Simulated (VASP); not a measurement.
# GaFe3 (Pm-3m) in VASP: single point with PBEsol

Aim: the single point of GaFe3 with PBEsol.

Program: VASP 6.6.1. These are calculated values, not measurements. Logs are shortened: lines on timing, memory, paths and dates and some standing lists are left out, and cuts for length are marked.

**1. The cell of the first run**

The structure is cubic, space group Pm-3m (No. 221). Conventional cell: a = 3.598 Å, b = 3.598 Å, c = 3.598 Å, α = 90.00°, β = 90.00°, γ = 90.00°. Ga (site symmetry m-3m) has 12 Fe at 2.54 Å within 3.4 Å. Within 3.4 Å of Fe (site symmetry 4/mmm) lie 4 Ga at 2.54 Å and 8 Fe at 2.54 Å.

**2. Single point, PBEsol, collinear spin, ferromagnetic start**

Input file INCAR:

```
SYSTEM = GaFe3
  ALGO = Normal
  EDIFF = 1E-6
  ENCUT = 520
  GGA = PS
  ISIF = 2
  ISMEAR = 0
  ISPIN = 2
  LASPH = .True.
  LCHARG = .False.
  LMAXMIX = 4
  LORBIT = 11
  LREAL = .False.
  LWAVE = .False.
  MAGMOM = 0 2.53 2.53 2.53
  NBANDS = 30
  NELM = 150
  PREC = Accurate
  SIGMA = 0.1
```

Input file KPOINTS:

```
k-points
0
Gamma
  12 12 12
  0 0 0
```

Input file POSCAR:

```
GaFe3
1.0
    3.5981587055      0.0000000000      0.0000000000
    0.0000000000      3.5981587055      0.0000000000
    0.0000000000      0.0000000000      3.5981587055
Ga Fe
1 3
Direct
    0.0000000000      0.0000000000      0.0000000000
    0.0000000000      0.5000000000      0.5000000000
    0.5000000000      0.0000000000      0.5000000000
    0.5000000000      0.5000000000      0.0000000000
```

Potentials or basis: VASP PAW PBE potentials, release 64 (Ga_d, Fe).

Started as:

```sh
cat potpaw_PBE.64/Ga_d/POTCAR potpaw_PBE.64/Fe/POTCAR > POTCAR
mpirun -np 1 vasp_std > vasp.out
```

OUTCAR:

```text
SYSTEM = GaFe3
   EDIFF = 1E-6
   ENCUT = 520
   GGA = PS
   ISIF = 2
   ISMEAR = 0
   ISPIN = 2
   LASPH = .True.
   LORBIT = 11
   LREAL = .False.
   NELM = 150
   PREC = Accurate

 ion  position               nearest neighbor table
   1  0.000  0.000  0.000-   2 2.54   3 2.54   4 2.54   2 2.54   3 2.54   2 2.54   4 2.54   2 2.54
                             3 2.54   4 2.54   3 2.54   4 2.54
   2  0.000  0.500  0.500-   1 2.54   3 2.54   4 2.54   1 2.54   4 2.54   1 2.54   3 2.54   1 2.54
                             3 2.54   4 2.54   4 2.54   3 2.54
   3  0.500  0.000  0.500-   1 2.54   2 2.54   4 2.54   1 2.54   4 2.54   2 2.54   4 2.54   4 2.54
                             1 2.54   2 2.54   1 2.54   2 2.54
   4  0.500  0.500  0.000-   1 2.54   2 2.54   3 2.54   2 2.54   3 2.54   1 2.54   3 2.54   3 2.54
                             1 2.54   2 2.54   2 2.54   1 2.54

  LATTYP: Found a simple cubic cell.
 ALAT       =     3.5981587055

  Lattice vectors:

 A1 = (   3.5981587055,   0.0000000000,   0.0000000000)
 A2 = (   0.0000000000,   3.5981587055,   0.0000000000)
 A3 = (   0.0000000000,   0.0000000000,   3.5981587055)

Analysis of symmetry for initial positions (statically):
=====================================================================
 Subroutine PRICEL returns:
 Original cell was already a primitive cell.

 Routine SETGRP: Setting up the symmetry group for a
 simple cubic supercell.

 Subroutine GETGRP returns: Found 48 space group operations
 (whereof 48 operations were pure point group operations)
 out of a pool of 48 trial point group operations.

The static configuration has the point symmetry O_h .

Analysis of symmetry for dynamics (positions and initial velocities):
=====================================================================
 Subroutine PRICEL returns:
 Original cell was already a primitive cell.

 Routine SETGRP: Setting up the symmetry group for a
 simple cubic supercell.

 Subroutine GETGRP returns: Found 48 space group operations
 (whereof 48 operations were pure point group operations)
 out of a pool of 48 trial point group operations.

The dynamic configuration has the point symmetry O_h .

Analysis of structural, dynamic, and magnetic symmetry:
=====================================================================
 Subroutine PRICEL returns:
 Original cell was already a primitive cell.

 Routine SETGRP: Setting up the symmetry group for a
 simple cubic supercell.

 Subroutine GETGRP returns: Found 48 space group operations
 (whereof 48 operations were pure point group operations)
 out of a pool of 48 trial point group operations.

The overall configuration has the point symmetry O_h .

 Subroutine INISYM returns: Found 48 space group operations
 (whereof 48 operations are pure point group operations),
 and found     1 'primitive' translations

----------------------------------------------------------------------------------------

                                     Primitive cell

  volume of cell :      46.5844

  direct lattice vectors                    reciprocal lattice vectors
     3.598158705  0.000000000  0.000000000     0.277919926  0.000000000  0.000000000
     0.000000000  3.598158705  0.000000000     0.000000000  0.277919926  0.000000000
     0.000000000  0.000000000  3.598158705     0.000000000  0.000000000  0.277919926

  length of vectors
     3.598158705  3.598158705  3.598158705     0.277919926  0.277919926  0.277919926

  position of ions in fractional coordinates (direct lattice)
     0.000000000  0.000000000  0.000000000
     0.000000000  0.500000000  0.500000000
     0.500000000  0.000000000  0.500000000
     0.500000000  0.500000000  0.000000000

  ion indices of the primitive-cell ions
   primitive index   ion index
                 1           1
                 2           2
                 3           3
                 4           4

----------------------------------------------------------------------------------------

 KPOINTS: k-points

Automatic generation of k-mesh.
 Grid dimensions read from file:
 generate k-points for:   12   12   12

 Generating k-lattice:

  Cartesian coordinates                     Fractional coordinates (reciprocal lattice)
     0.023159994  0.000000000  0.000000000     0.083333333  0.000000000  0.000000000
     0.000000000  0.023159994  0.000000000     0.000000000  0.083333333  0.000000000
     0.000000000  0.000000000  0.023159994     0.000000000  0.000000000  0.083333333

  Length of vectors
     0.023159994  0.023159994  0.023159994

  Shift w.r.t. Gamma in fractional coordinates (k-lattice)
     0.000000000  0.000000000  0.000000000

 Subroutine IBZKPT returns following result:
 ===========================================

 Found     84 irreducible k-points:

 Following reciprocal coordinates:
            Coordinates               Weight
  0.000000  0.000000  0.000000      1.000000
  0.083333  0.000000  0.000000      6.000000
  0.166667  0.000000  0.000000      6.000000
  0.250000  0.000000  0.000000      6.000000
  0.333333  0.000000  0.000000      6.000000
  0.416667  0.000000  0.000000      6.000000
[... 16 lines left out ...]
  0.333333  0.333333  0.000000     12.000000
  0.416667  0.333333  0.000000     24.000000
 [... further k-points ...]
   k-points           NKPTS =     84   k-points in BZ     NKDIM =     84   number of bands    NBANDS=     30
   number of dos      NEDOS =    301   number of ions     NIONS =      4
   total plane-waves  NPLWV =  21952
   dimension x,y,z NGX =    28 NGY =   28 NGZ =   28
   dimension x,y,z NGXF=    56 NGYF=   56 NGZF=   56
   ions per type =               1   3
   NGX,Y,Z   is equivalent  to a cutoff of  12.94, 12.94, 12.94 a.u.
   NGXF,Y,Z  is equivalent  to a cutoff of  25.87, 25.87, 25.87 a.u.
 SYSTEM =  GaFe3
   PREC   = accura    normal or accurate (medium, high low for compatibility)
   ISTART =      0    job   : 0-new  1-cont  2-samecut
   ICHARG =      2    charge: 1-file 2-atom 10-const
   ISPIN  =      2    spin polarized calculation?
   LNONCOLLINEAR =      F non collinear calculations
   LSORBIT =      F    spin-orbit coupling
   LASPH  =      T    aspherical Exc in radial PAW
   ENCUT  =  520.0 eV  38.22 Ry    6.18 a.u.   6.69  6.69  6.69*2*pi/ulx,y,z
   NELM   =    150;   NELMIN=  2; NELMDL= -5     # of ELM steps
   EDIFF  = 0.1E-05   stopping-criterion for ELM
   LREAL  =      F    real-space projection
   EDIFFG = 0.1E-04   stopping-criterion for IOM
   NSW    =      0    number of steps for IOM
   IBRION =     -1    ionic relax: 0-MD 1-quasi-New 2-CG
   NFREE  =      0    steps in history (QN), initial steepest desc. (CG)
   ISIF   =      2    stress and relaxation
   ISYM   =      2    0-nonsym 1-usesym 2-fastsym
   POTIM  = 0.5000    time-step for ionic-motion
   TEBEG  =    0.0;   TEEND  =   0.0 temperature during run
   PSTRESS=    0.0 pullay stress
   NELECT =      37.0000    total number of electrons
   NUPDOWN=      -1.0000    fix difference up-down
   EMIN   =  10.00;   EMAX   =-10.00  energy-range for DOS
   EFERMI =   0.00;   METHOD = LEGACY
   ISMEAR =     0;   SIGMA  =   0.10  broadening in eV -4-tet -1-fermi 0-gaus
   EFERMI_NEDOS =   21; number of points for ismear=-14 and -15
   IALGO  =     38    algorithm
   IMIX   =      4    mixing-type and parameters
     AMIX     =   0.40;   BMIX     =  1.00
     AMIX_MAG =   1.60;   BMIX_MAG =  1.00
  volume/ion in A,a.u.               =      11.65        78.59
  Fermi-wavevector in a.u.,A,eV,Ry     =   1.516102  2.865017 31.273880  2.298565
  Thomas-Fermi vector in A             =   2.625537
   LORBIT       =     11    0 simple, 1 ext, 2 COOP (PROOUT), +10 PAW based schemes
   GGA     = PS    functional components
   LHFCALC =     F    Hartree Fock is set to
   AEXX    =    0.0000 exact exchange contribution
   IVDW    =     0    specifies the selected vdW correction
   LEPSILON=     F    determine dielectric tensor
   LRPA    =     F    only Hartree local field effects (RPA)
 spin polarized calculation
 Gauss-broadening in eV      SIGMA  =   0.10
  energy-cutoff  :      520.00
  volume of cell :       46.58
 maximum number of plane-waves:      1328
 NGX is ok and might be reduce to    28
   NGX = 13   NGY = 13   NGZ = 13

 number of electron      36.9999987 magnetization       6.8476206

 Free energy of the ion-electron system (eV)
  ---------------------------------------------------
  ext. energy  EPLUGINS =         0.00000000
  ---------------------------------------------------
  free energy    TOTEN  =       -30.68149666 eV

  energy without entropy =      -30.67117457  energy(sigma->0) =      -30.67633561

 E-fermi :   6.7950     XC(G=0): -13.2976

 val. band max:        6.7935436911   @ k =   0.2500   0.1667   0.1667
 cond. band min:       6.8102773242   @ k =   0.0000   0.0000   0.0000
 fundamental gap:      0.0167336331
 Fermi energy:         6.7950341229

 spin component 1

 k-point     1 :       0.0000    0.0000    0.0000
  band No.  band energies     occupation
      1      -7.7370      1.00000
      2      -7.7370      1.00000
      3      -7.6861      1.00000
      4      -7.6861      1.00000
      5      -7.6861      1.00000
      6      -3.9262      1.00000
[... 22 lines left out ...]
     29      18.2305      0.00000
     30      18.2305      0.00000

 k-point     2 :       0.0833    0.0000    0.0000
  band No.  band energies     occupation
      1      -7.7351      1.00000
      2      -7.7308      1.00000
      3      -7.6855      1.00000
      4      -7.6851      1.00000
      5      -7.6851      1.00000
      6      -3.8429      1.00000
[... 22 lines left out ...]
     29      18.0675      0.00000
     30      18.0675      0.00000

 k-point     3 :       0.1667    0.0000    0.0000
  band No.  band energies     occupation
      1      -7.7298      1.00000
      2      -7.7138      1.00000
      3      -7.6839      1.00000
      4      -7.6823      1.00000
      5      -7.6823      1.00000
      6      -3.5954      1.00000
[... 682 lines left out ...]
     29      17.6762      0.00000
     30      18.4266      0.00000

 k-point    24 :       0.4167    0.3333    0.0000
  band No.  band energies     occupation
      1      -7.7100      1.00000
      2      -7.6775      1.00000
      3      -7.6718      1.00000
      4      -7.6700      1.00000
      5      -7.6091      1.00000
      6      -1.0995      1.00000
[... 22 lines left out ...]
     29      17.4249      0.00000
     30      18.7561      0.00000

 [... further k-points ...]

 spin component 2

 k-point     1 :       0.0000    0.0000    0.0000
  band No.  band energies     occupation
      1      -7.7521      1.00000
      2      -7.7521      1.00000
      3      -7.6934      1.00000
      4      -7.6934      1.00000
      5      -7.6934      1.00000
      6      -3.7776      1.00000
[... 22 lines left out ...]
     29      18.4053      0.00000
     30      18.4053      0.00000

 k-point     2 :       0.0833    0.0000    0.0000
  band No.  band energies     occupation
      1      -7.7504      1.00000
      2      -7.7461      1.00000
      3      -7.6929      1.00000
      4      -7.6927      1.00000
      5      -7.6927      1.00000
      6      -3.6949      1.00000
[... 22 lines left out ...]
     29      18.3004      0.00000
     30      18.3004      0.00000

 k-point     3 :       0.1667    0.0000    0.0000
  band No.  band energies     occupation
      1      -7.7458      1.00000
      2      -7.7297      1.00000
      3      -7.6915      1.00000
      4      -7.6909      1.00000
      5      -7.6909      1.00000
      6      -3.4495      1.00000
[... 682 lines left out ...]
     29      18.4606      0.00000
     30      19.0572      0.00000

 k-point    24 :       0.4167    0.3333    0.0000
  band No.  band energies     occupation
      1      -7.7203      1.00000
      2      -7.6962      1.00000
      3      -7.6833      1.00000
      4      -7.6821      1.00000
      5      -7.6282      1.00000
      6      -0.9539      1.00000
[... 22 lines left out ...]
     29      18.2829      0.00000
     30      19.3921      0.00000

 [... further k-points ...]

------------------------ aborting loop because EDIFF is reached ----------------------------------------

  FORCE on cell =-STRESS in cart. coord.  units (eV):
  Direction    XX          YY          ZZ          XY          YZ          ZX
  --------------------------------------------------------------------------------------
  -------------------------------------------------------------------------------------
  Total        0.0587174      0.0587174      0.0587174      0.0000000      0.0000000     -0.0000000
  in kB        2.0194661      2.0194661      2.0194661      0.0000000      0.0000000     -0.0000000
  external PRESSURE =       2.0194661 kB  Pullay stress =       0.0000000 kB

 VOLUME and BASIS-vectors are now :
 -----------------------------------------------------------------------------
  energy-cutoff  :      520.00
  volume of cell :       46.58
      direct lattice vectors                 reciprocal lattice vectors
     3.598158705  0.000000000  0.000000000     0.277919926  0.000000000  0.000000000
     0.000000000  3.598158705  0.000000000     0.000000000  0.277919926  0.000000000
     0.000000000  0.000000000  3.598158705     0.000000000  0.000000000  0.277919926

 POSITION                                       TOTAL-FORCE (eV/Angst)
 -----------------------------------------------------------------------------------
      0.00000      0.00000      0.00000         0.000000      0.000000      0.000000
      0.00000      1.79908      1.79908         0.000000      0.000000      0.000000
      1.79908      0.00000      1.79908         0.000000      0.000000      0.000000
      1.79908      1.79908      0.00000         0.000000      0.000000      0.000000
 -----------------------------------------------------------------------------------
    total drift:                               -0.000000      0.000000      0.000000

  FREE ENERGIE OF THE ION-ELECTRON SYSTEM (eV)
  ---------------------------------------------------
  free  energy   TOTEN  =       -30.6814966615 eV

  energy  without entropy=      -30.6711745677  energy(sigma->0) =      -30.67633561

 total charge

# of ion       s       p       d       tot
------------------------------------------
    1        0.895   0.974  10.036  11.906
    2        0.463   0.537   6.279   7.279
    3        0.463   0.537   6.279   7.279
    4        0.463   0.537   6.279   7.279
--------------------------------------------------
tot          2.285   2.585  28.874  33.744

 magnetization (x)

# of ion       s       p       d       tot
------------------------------------------
    1       -0.013  -0.135   0.022  -0.127
    2        0.001  -0.007   2.311   2.306
    3        0.001  -0.007   2.311   2.306
    4        0.001  -0.007   2.311   2.306
--------------------------------------------------
tot         -0.010  -0.154   6.955   6.791
```

It took 3 min on 1 thread of Intel Xeon Platinum 8488C (Sapphire Rapids), shared host; peak memory 0.3 GiB.

What came out:

```yaml
Free_energy: -30.6815 eV
Pressure: 0.2 GPa
Net_moment: 6.85 μB per cell
Site_moments: Ga -0.13; Fe +2.31 μB
Valence_electrons_inside_the_program's_atomic_spheres: Ga 11.91; Fe 7.28
```

Caveat: the PAW data sets were made with another functional, which shifts forces and pressure a little.
